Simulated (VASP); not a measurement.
# GaN: relaxation of the cell

GaN, F-43m (no. 216), 2 atoms in the cell. LDA; PAW potentials Ga_d, N (LDA set).

## Input

INCAR.step1:
```
ALGO = Normal ; EDIFF = 1E-8
EDIFFG = -0.005 ; ENCUT = 720
GGA = CA ; IBRION = 2
ISIF = 3 ; ISMEAR = 0
KPAR = 2 ; LASPH = True
LCHARG = False ; LREAL = False
LWAVE = False ; NELM = 120
NSW = 60 ; PREC = Accurate
SIGMA = 0.02
```

INCAR.step2, as INCAR.step1 but for:
```
- EDIFFG = -0.005
- IBRION = 2
+ EDIFFG = -0.001
+ IBRION = 1
```

KPOINTS:
```
k-points
0
Gamma
  12 12 12
```

POSCAR.step1:
```
GaN
1.0
    0.0000000000      2.2535006075      2.2535006075
    2.2535006075      0.0000000000      2.2535006075
    2.2535006075      2.2535006075      0.0000000000
Ga N
1 1
Direct
    0.0000000000      0.0000000000      0.0000000000
    0.2500000000      0.2500000000      0.2500000000
```

Commands (each step's output is kept before the next begins):
```
cat potpaw_LDA.64/Ga_d/POTCAR potpaw_LDA.64/N/POTCAR > POTCAR
cp INCAR.step1 INCAR
cp POSCAR.step1 POSCAR
mpirun -np 2 vasp_std > vasp.out
cp CONTCAR POSCAR
cp INCAR.step2 INCAR
mpirun -np 2 vasp_std > vasp.out
```

## Result

- Volume (A^3): 22.217
- Pressure left (GPa): 0.01
- Ionic steps: 7
- SCF steps in all: 61

Ionic steps (each pass sets up its plane waves anew for its first cell):

| Pass | Step | Energy (eV) | Volume (A^3/atom) | Pressure (GPa) | SCF steps |
|---|---|---|---|---|---|
| 1 | 1 | -13.93541 | 11.4439 | -5.62 | 14 |
| 1 | 2 | -13.93530 | 10.7914 | 6.26 | 9 |
| 1 | 3 | -13.94744 | 11.1117 | -0.02 | 9 |
| 2 | 4 | -13.94667 | 11.1117 | -0.05 | 14 |
| 2 | 5 | -13.94667 | 11.1059 | 0.07 | 5 |
| 2 | 6 | -13.94667 | 11.1093 | -0.02 | 5 |
| 2 | 7 | -13.94667 | 11.1087 | 0.01 | 5 |

The volume after each pass is 11.1117, 11.1087 A^3/atom.

VASP 6.6.1 took 67 s on 2 cores (Intel Xeon Platinum 8259CL @ 2.50GHz (Skylake/Cascade Lake)), a shared host.
